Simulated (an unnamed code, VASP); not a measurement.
# Cross-check of SnC2 between VASP and the unnamed code, part 2 of 2

One calculation is typed for both programs; each brings its own data sets and cutoff. How far apart do they land? The cell is invented: As first built, before any earlier steps moved the atoms (in the runner's words): it takes the CaC2 structure with some of its atoms replaced by other elements, volume scaled by an estimate. It may not be a known or stable phase. The cell is taken from a series of VASP runs on this material, whose earlier steps may have relaxed, scaled or displaced it; both programs get it as it stands.

VASP 6.6.1 and the unnamed code.

So far: The structure; VASP: band structure, HSE06.

## 3. The unnamed code: band structure, HSE06

Level of this step: the unnamed code beside VASP: Kohn-Sham DFT, plane waves, HSE06 (unnamed code).

The unnamed code runs on its default PAW (the set named soft_2) files.

The same cell, functional, mesh and smearing now go to the unnamed code, which takes its cutoff from its data sets.

The input, input.yaml:

```yaml
crystal:
  lattice:
    - [1.7380881437, 1.0034856749, 3.9172199619]
    - [-1.7380881437, 1.0034856749, 3.9172199619]
    - [0.0, -2.0069713498, 3.9172199619]
  atoms:
    - { symbol: Sn, position: [0.0, 0.0, 0.0] }
    - { symbol: C, position: [0.5564020805, 0.5564020805, 0.5564020805] }
    - { symbol: C, position: [0.4435979195, 0.4435979195, 0.4435979195] }
hamiltonian:
  xc: { exchange: pbe, correlation: pbe, exx: { coeff: 0.25, omega: 0.2 } }
  pseudopotentials: { kind: paw }
kpoints:
  mp_grid: { grid: [5, 5, 5] }
  band_path:
    path:
      - [0.0, 0.0, 0.0]
      - [0.44444, 0.0, 0.0]
      - [0.5, 0.14028, -0.14028]
      - [0.66088, 0.5, 0.33912]
      - [0.38889, 0.38889, 0.38889]
      - [0.0, 0.0, 0.0]
      - [0.31574, 0.0, -0.31574]
      - [0.54826, 0.45174, 0.0]
      - [0.56435, 0.56435, 0.09352]
      - [0.61262, 0.61262, 0.27477]
      - [0.5, 0.0, 0.0]
      - [0.78958, 0.35521, 0.35521]
    npoints: 1
scf:
  occupations: { method: gaussian, width: 0.02 }
  n_extra_bands: 7
output:
  forces: true
  stress: true
  eigenvalues: true
```

The run is started by

```
dft run input.yaml --threads 4 --pin off --max-ram 9216MiB --backend cpu --events-out ev --progress --plain --runs-dir out
```

Numbers of over 12 decimals in the logs are rounded to 6 here.

The program printed:

```text
Warning: output.stress: scf.convergence.dr2_threshold = 1e-7 eV (the SCF's general default) is looser than the 3e-10 eV advised for a printed stress (1e-10 eV for each atom of the cell: 3). What an SCF threshold leaves in a stress goes as its square root, and in the free energy as the threshold itself, and one threshold admits the most on a small cell: [figures from the program's tests cut] Set scf.convergence.dr2_threshold to 3e-10 eV or tighter. The threshold is an SCF's pass mark: one that does not reach it within its budget of iterations ends unconverged, or closes short of it on a stop that the run arms, and scf.convergence.dr2_threshold's page says what that costs each kind of run
Warning: output.stress: scf.exx.energy_threshold = 1e-6 eV is looser than the 3e-8 eV advised for a stress under a hybrid functional (1e-8 eV for each atom of the cell: 3). Every SCF of the exchange loop can meet its threshold on dr2 while the loop round them stops early: no threshold on dr2 bounds what that leaves in the stress. Set scf.exx.energy_threshold to 3e-8 eV or tighter. The threshold is the loop's pass mark: a loop that does not reach it within its budget of cycles ends unconverged, and scf.exx.energy_threshold's page has the law
scf.n_extra_bands = 7 over 11 filled bands (N_el = 22.0): the run solves 18 bands
Engine: dft, x86_64-unknown-linux-gnu
Pseudopotentials: kind: paw
Pseudopotential: Sn, paw, valence charge 14, recommended cutoff 420 eV (normal), Sn.paw
Pseudopotential: C, paw, valence charge 4, recommended cutoff 420 eV (normal), C.paw
Functional definition: unnamed
  parameter a_1 = 0.25
  parameter omega_1 = 0.2/angstrom
  exchange = pbe_x + (-a_1)*pbe_x_sr(omega_1) + a_1*exact_x_sr(omega_1)
  correlation = pbe_c
Crystal: 3 atoms, lattice volume = 40.993 Å³
Basis set: ecut = 420 eV, 793 PW (Γ), exchange–correlation on 60×60×60 points (8 copies of the dense FFT grid, shifted against one another)
Bands: 18, of which v1, the nominal top of the filled ones, is band 11 counted from 1 (10 counted from 0)
Symmetry: 12 space group operations
Space group: R-3m (ITA 166), of the structure as read, at distance tolerance 3.4e-5 Å
k-points: 19 of 125
Non-local potential: Sn, projectors of the file, l = 0: 2, l = 1: 2, l = 2: 2, l = 3: 2
Non-local potential: C, projectors of the file, l = 0: 2, l = 1: 2, l = 2: 1
PAW form: soft (Blöchl's): semilocal exchange-correlation on the pseudo side does not see the compensation charge
PAW frozen core: Sn, regenerated for the run's functional, and the local potential with it (the file was generated under x = pbe(κ = 0.804, μ = 0.219515), c = pbe(β = 0.066725))
PAW frozen core: C, regenerated for the run's functional, and the local potential with it (the file was generated under x = pbe(κ = 0.804, μ = 0.219515), c = pbe(β = 0.066725))
PAW one-centre angular grid: Sn, 590 points (default); XC on 64 Gauss nodes
PAW one-centre angular grid: C, 110 points (default); XC on 64 Gauss nodes
Initial density: superposition of atomic densities (neutral atoms: chi_scale 0, normalization atom), corrected by the library's trained network
Initial wavefunctions: pseudopotential atomic-orbital guess
Functional: x = pbe(κ = 0.804, μ = 0.219515), c = pbe(β = 0.066725), warm-up for x = pbe(κ = 0.804, μ = 0.219515) + 0.25 (exact − pbe) at short range (hse, ω = 0.2 Å⁻¹), c = pbe(β = 0.066725)
SCF iter   1: F=—  HF=-6523.126550 eV  |F-HF|=—  |Δ(HF+E_count)|=         —  Δρ=2.73e-3  dr2=3.19e-3  ethr=1.77e-3  ⟨swp⟩=8.2  Hψ=1524  notcnv=0
preconditioner: auto → none  [insulator: Δε(μ)=0.375 eV  Ē_g=20.063 eV  σ=0.020 eV  W_gap=0.92  n_scr=14 (ndim 8)  ℏωp=27.2 eV  f_vac=0.001  D(μ)=2.09/eV (n_scr^D=20)]
SCF iter   2: F=—  HF=-6523.127988 eV  |F-HF|=—  |Δ(HF+E_count)|=   1.44e-3  Δρ=1.25e-3  dr2=5.08e-4  ethr=1.45e-5  ⟨swp⟩=4.9  Hψ=1010  notcnv=0  defer=15
iter 3 solved again at ethr=2.58e-8 eV; its pass at ethr=2.31e-6 eV (dr2=5.68e-6 eV) is discarded
SCF iter   3: F=—  HF=-6523.128477 eV  |F-HF|=—  |Δ(HF+E_count)|=   4.89e-4  Δρ=1.52e-4  dr2=5.58e-6  ethr=2.58e-8  ⟨swp⟩=4.2  Hψ=1554  notcnv=0  defer=2
SCF iter   4: F=—  HF=-6523.128488 eV  |F-HF|=—  |Δ(HF+E_count)|=   1.04e-5  Δρ=3.70e-5  dr2=2.71e-7  ethr=2.54e-8  ⟨swp⟩=3.2  Hψ=757  notcnv=0  defer=1
SCF iter   5: F=—  HF=-6523.128488 eV  |F-HF|=—  |Δ(HF+E_count)|=   6.71e-7  Δρ=6.97e-6  dr2=1.49e-8  ethr=1.23e-9  ⟨swp⟩=3.1  Hψ=752  notcnv=0
SCF iter   6: F=-6523.128488 eV  HF=-6523.128488 eV  |F-HF|=3.26e-9  |Δ(HF+E_count)|=   3.39e-8  Δρ=1.73e-6  dr2=7.77e-10  ethr=6.78e-11  ⟨swp⟩=3.2  Hψ=658  notcnv=0
SCF 1 converged in 6 iterations: F = -6523.128488 eV  dr2 = 7.77e-10
  greatest PAW one-centre occupation: 0.992 electrons in one spin orbital (limit 2), on the Sn atom at site 0 (counted from 0), in its partial waves of l = 2
Initial density: handed on by an earlier stage of this run
Initial wavefunctions: those handed on with the density
Functional: x = pbe(κ = 0.804, μ = 0.219515) + 0.25 (exact − pbe) at short range (hse, ω = 0.2 Å⁻¹), c = pbe(β = 0.066725)
Exchange kernel: α = 0.2500, screened, ω = 0.2000 Å⁻¹, Wigner–Seitz truncation, v(0) = 1121.7711 eV·Å³, q-mesh 5×5×5, nearest image of the exchange supercell L = 17.38 Å, pair-density grid 18×18×18, without the augmentation charges, whose exchange is taken in its separable form by FFT convolution over the k-point mesh (sized by the pseudopotential files, 20×20×30 at the most), smooth part of the exact exchange by density-matrix convolution
Frozen-core exchange: fock
iter 1 solved again at ethr=5.64e-5 eV; its pass at ethr=1.00e-1 eV (dr2=1.24e-2 eV) is discarded
SCF iter   1: F=—  HF=-6526.973490 eV  |F-HF|=—  |Δ(HF+E_count)|=         —  Δρ=8.27e-3  dr2=1.55e-2  ethr=5.64e-5  ⟨swp⟩=4.8  Hψ=1945  notcnv=0
preconditioner: auto → none  [insulator: Δε(μ)=0.534 eV  Ē_g=22.456 eV  σ=0.020 eV  W_gap=0.85  n_scr=14 (ndim 8)  ℏωp=27.2 eV  f_vac=0.000  D(μ)=1.91/eV (n_scr^D=14)]
SCF iter   2: F=—  HF=-6526.973453 eV  |F-HF|=—  |Δ(HF+E_count)|=   3.71e-5  Δρ=3.22e-3  dr2=2.43e-3  ethr=5.64e-5  ⟨swp⟩=3.0  Hψ=737  notcnv=0
SCF iter   3: F=—  HF=-6526.972877 eV  |F-HF|=—  |Δ(HF+E_count)|=   5.76e-4  Δρ=1.17e-3  dr2=3.33e-4  ethr=1.02e-5  ⟨swp⟩=3.5  Hψ=786  notcnv=0  defer=1
SCF iter   4: F=—  HF=-6526.972784 eV  |F-HF|=—  |Δ(HF+E_count)|=   9.30e-5  Δρ=1.40e-4  dr2=5.15e-6  ethr=1.45e-6  ⟨swp⟩=2.9  Hψ=620  notcnv=0  defer=1
SCF iter   5: F=-6526.972786 eV  HF=-6526.972786 eV  |F-HF|=1.60e-7  |Δ(HF+E_count)|=   2.32e-6  Δρ=4.28e-5  dr2=3.89e-7  ethr=2.03e-8  ⟨swp⟩=4.1  Hψ=869  notcnv=0
SCF 2 stopped early in 5 iterations: F = -6526.972786 eV  dr2 = 3.89e-7
  Residual-converged pass: ⟨swp⟩=3.8  Hψ=752  notcnv=0  max |occ|·‖R‖ = 6.6e-6 eV (tolerance 6.7e-6 eV)  dr2=3.90e-7  dr2_onsite=5.96e-8  max |Δocc| = 3.5e-10
  greatest PAW one-centre occupation: 0.993 electrons in one spin orbital (limit 2), on the Sn atom at site 0 (counted from 0), in its partial waves of l = 2
hybrid outer 1: dexx = +5.631e-3 eV, tail = 3.00e-5 eV
Exchange kernel: α = 0.2500, screened, ω = 0.2000 Å⁻¹, Wigner–Seitz truncation, v(0) = 1121.7711 eV·Å³, q-mesh 5×5×5, nearest image of the exchange supercell L = 17.38 Å, pair-density grid 18×18×18, without the augmentation charges, whose exchange is taken in its separable form by FFT convolution over the k-point mesh (sized by the pseudopotential files, 20×20×30 at the most), smooth part of the exact exchange by density-matrix convolution
Frozen-core exchange: fock
SCF iter   1: F=—  HF=-6526.972736 eV  |F-HF|=—  |Δ(HF+E_count)|=         —  Δρ=4.74e-5  dr2=6.92e-7  ethr=6.82e-7  ⟨swp⟩=4.2  Hψ=835  notcnv=0
preconditioner: auto → none  [insulator: Δε(μ)=0.525 eV  Ē_g=22.445 eV  σ=0.020 eV  W_gap=0.83  n_scr=14 (ndim 8)  ℏωp=27.2 eV  f_vac=0.000  D(μ)=1.70/eV (n_scr^D=14)]
SCF iter   2: F=—  HF=-6526.972736 eV  |F-HF|=—  |Δ(HF+E_count)|=   1.41e-7  Δρ=1.53e-5  dr2=4.39e-8  ethr=3.02e-9  ⟨swp⟩=4.1  Hψ=750  notcnv=0  defer=1
SCF iter   3: F=—  HF=-6526.972736 eV  |F-HF|=—  |Δ(HF+E_count)|=   2.27e-8  Δρ=5.07e-6  dr2=7.25e-9  ethr=1.91e-10  ⟨swp⟩=3.8  Hψ=826  notcnv=0  defer=1
SCF iter   4: F=-6526.972736 eV  HF=-6526.972736 eV  |F-HF|=1.80e-9  |Δ(HF+E_count)|=  8.77e-10  Δρ=2.36e-6  dr2=2.49e-9  ethr=3.25e-11  ⟨swp⟩=3.5  Hψ=767  notcnv=0  defer=3
SCF 3 converged in 4 iterations: F = -6526.972736 eV  dr2 = 2.49e-9
  Residual-converged pass: ⟨swp⟩=4.0  Hψ=814  notcnv=0  max |occ|·‖R‖ = 2.5e-7 eV (tolerance 2.7e-7 eV)  dr2=2.51e-9  dr2_onsite=1.38e-10  max |Δocc| = 6.3e-14
hybrid outer 2: dexx = +2.084e-7 eV, tail = 9.83e-9 eV, Δε = 2.37e-3 eV (about 7.16e-5 eV left of the loop's levels), ΔF = 3.41e-3 eV/Å (tail 3.42e-4)
NSCF: frozen V_eff on 12 k-points
hybrid SCF converged: 2 outer / 9 inner (+6 warm-up), last move |dexx| = 2.08e-7 eV, tail = 9.83e-9 eV
Stability not checked: this state was not tested for a lower state beside it, because the functional holds exact exchange (a hybrid, or Hartree-Fock), whose exchange loop this test does not read (fock_operator; see scf.lower_state_search)
Free energy (F): -6526.972736 eV
Frozen-core exchange: fock
Harris-Foulkes:  -6526.972736 eV  (|F-HF|=1.80e-9)
Internal energy: -6526.972395 eV  (E = F + TS)
E sigma→0 (E₀):  -6526.972565 eV
Entropy (-TS):   -0.000341 eV (-0.114 meV/atom)
Fermi energy:    9.691785 eV
--- Per-component energies (eV) ---
  E_band       = -105.367167
  E_kinetic    = 358.563873
  E_local      = -1024.530438  (includes V_loc(G=0)·N_el)
  E_nonlocal   = 21.445645
  E_hartree    = 580.836256
  E_xc         = -375.929510
  E_vxc        = -169.702734  (∫ρ·V_xc dr)
  E_exx        = -53.753345  (= α·E_x^exact, valence–valence)
  E_paw        = -4387.760267  (= ΣΔE_a)
  E_vpaw       = -345.309199  (= ΣTr[D̂ρ^β])
  E_aug_tail   = 0.000012  (compensation charges beyond the density's cutoff)
  E_ewald      = -1646.070107
  E_core_change = 0.225484  (= ΣΔE_core)
  E_smearing   = -0.000341  (= −TS)
  E_closure    = 0.000001  (closes the sum)
  Σ components = -6526.972736   (vs F -6526.972736, Δ=-1.82e-12)
--- Forces (eV/Å), atoms counted from 1 ---
  atom   1  Sn    -0.00000000     0.00000000    -0.00000000
  atom   2  C      0.00000000     0.00000000    -0.66271617
  atom   3  C     -0.00000000     0.00000000     0.66271617
  max |Σ_I F_I| component: 1.11e-16 eV/Å
--- Stress (GPa, compression-positive) ---
       -4.338035      -0.000000      -0.000000
       -0.000000      -4.338035       0.000000
       -0.000000       0.000000      -5.094449
  P = ⅓ Tr σ = -4.5902 GPa (-45.902 kbar)
--- Band table (eV; the first three rows and the last of 19) ---
  k-point 0: bands = [... 7 lower, 1.8938, 6.8761, 6.8761, 13.8255, 13.8255, 14.0795, 16.0562, 17.7841, ... 3 higher]
  k-point 1: bands = [... 7 lower, 2.5984, 5.6009, 6.8378, 11.2350, 12.0269, 13.5791, 16.4015, 18.8519, ... 3 higher]
  k-point 2: bands = [... 7 lower, 3.3289, 3.8771, 6.8735, 9.3587, 10.2030, 12.0531, 15.5943, 18.5942, ... 3 higher]
  k-point 18: bands = [... 7 lower, 4.8562, 6.2206, 6.6617, 9.6781, 12.5839, 14.6921, 16.4233, 16.5254, ... 3 higher]
```

The job ended after 27 s (4 threads of Intel Xeon Platinum 8375C at 2.90GHz (Ice Lake), shared host; peak memory 0.99 GiB; 95 s of CPU time).

## 4. Differences

Known differences besides the potentials themselves: exact exchange at q = 0 is treated differently, which shows on coarse meshes; VASP keeps PBE cores, the unnamed code makes them for the functional; the cutoff is 420 eV in the unnamed code and 520 eV in VASP; VASP takes a coarser grid for exact exchange (PRECFOCK = Fast). Total energies have different zeros and are not compared.

Forces (eV/Å; atoms numbered as in POSCAR):

```
atom       unnamed x, y, z          VASP x, y, z
 Sn1   0.000, 0.000, 0.000   0.000, 0.000, 0.000
  C2  0.000, 0.000, -0.663  0.000, 0.000, -0.578
  C3   0.000, 0.000, 0.663   0.000, 0.000, 0.578
```

The forces differ by 40 meV/Å r.m.s., which is 14.7 % of the r.m.s. force of 0.27 eV/Å (both taken over all components). Levels from 3 eV below to 2 eV above the Fermi level differ by 4 meV r.m.s. and 8 meV at most; each VASP level is matched to the nearest of the unnamed code, which flatters the figure a little.

## 5. What the set-up changes

Further runs change the set-up of one program: the unnamed code's method, potentials or start, or VASP's data sets, cutoff or form of LDA. The table gives the unnamed code less VASP for each quantity, since a change that brings one quantity closer may part another.

```
                                        run  r.m.s. force difference (meV/Å)
                                   as above                               40
                       cores kept as stored                               47
norm-conserving potentials (cutoff 1116 eV)                               54
```

Wall times of the further runs, in the table's order: the unnamed code 25 s and the unnamed code 2 min, on 4 threads of Intel Xeon Platinum 8375C at 2.90GHz (Ice Lake), shared host.

## 6. Results

```
r.m.s. force difference (band structure, HSE06) : 15 % of the r.m.s. force
```

The r.m.s. force difference is 15 % of the r.m.s. force (band structure, HSE06), beyond the 3 % picked in this series as the mark of a large difference. Band structure, HSE06, norm-conserving potentials (cutoff 1116 eV): r.m.s. force difference goes from 40 to 54 meV/Å. 1 further run of this series is not shown here. How closely two codes agree says nothing of how well the functional describes the real material.

[Lines on the potential files, build, host, timing and source positions are cut from VASP's logs without a mark.]

[Logs are printed without paths, hosts, clocks, repeated set-up lines and the standing remarks that a program may print on its own settings, such as how far it seeks lower states.]

[Hosts, paths, dates, database ids (printed as entryN), source tags and the programs' standing remarks are cut or masked in the printed files.]
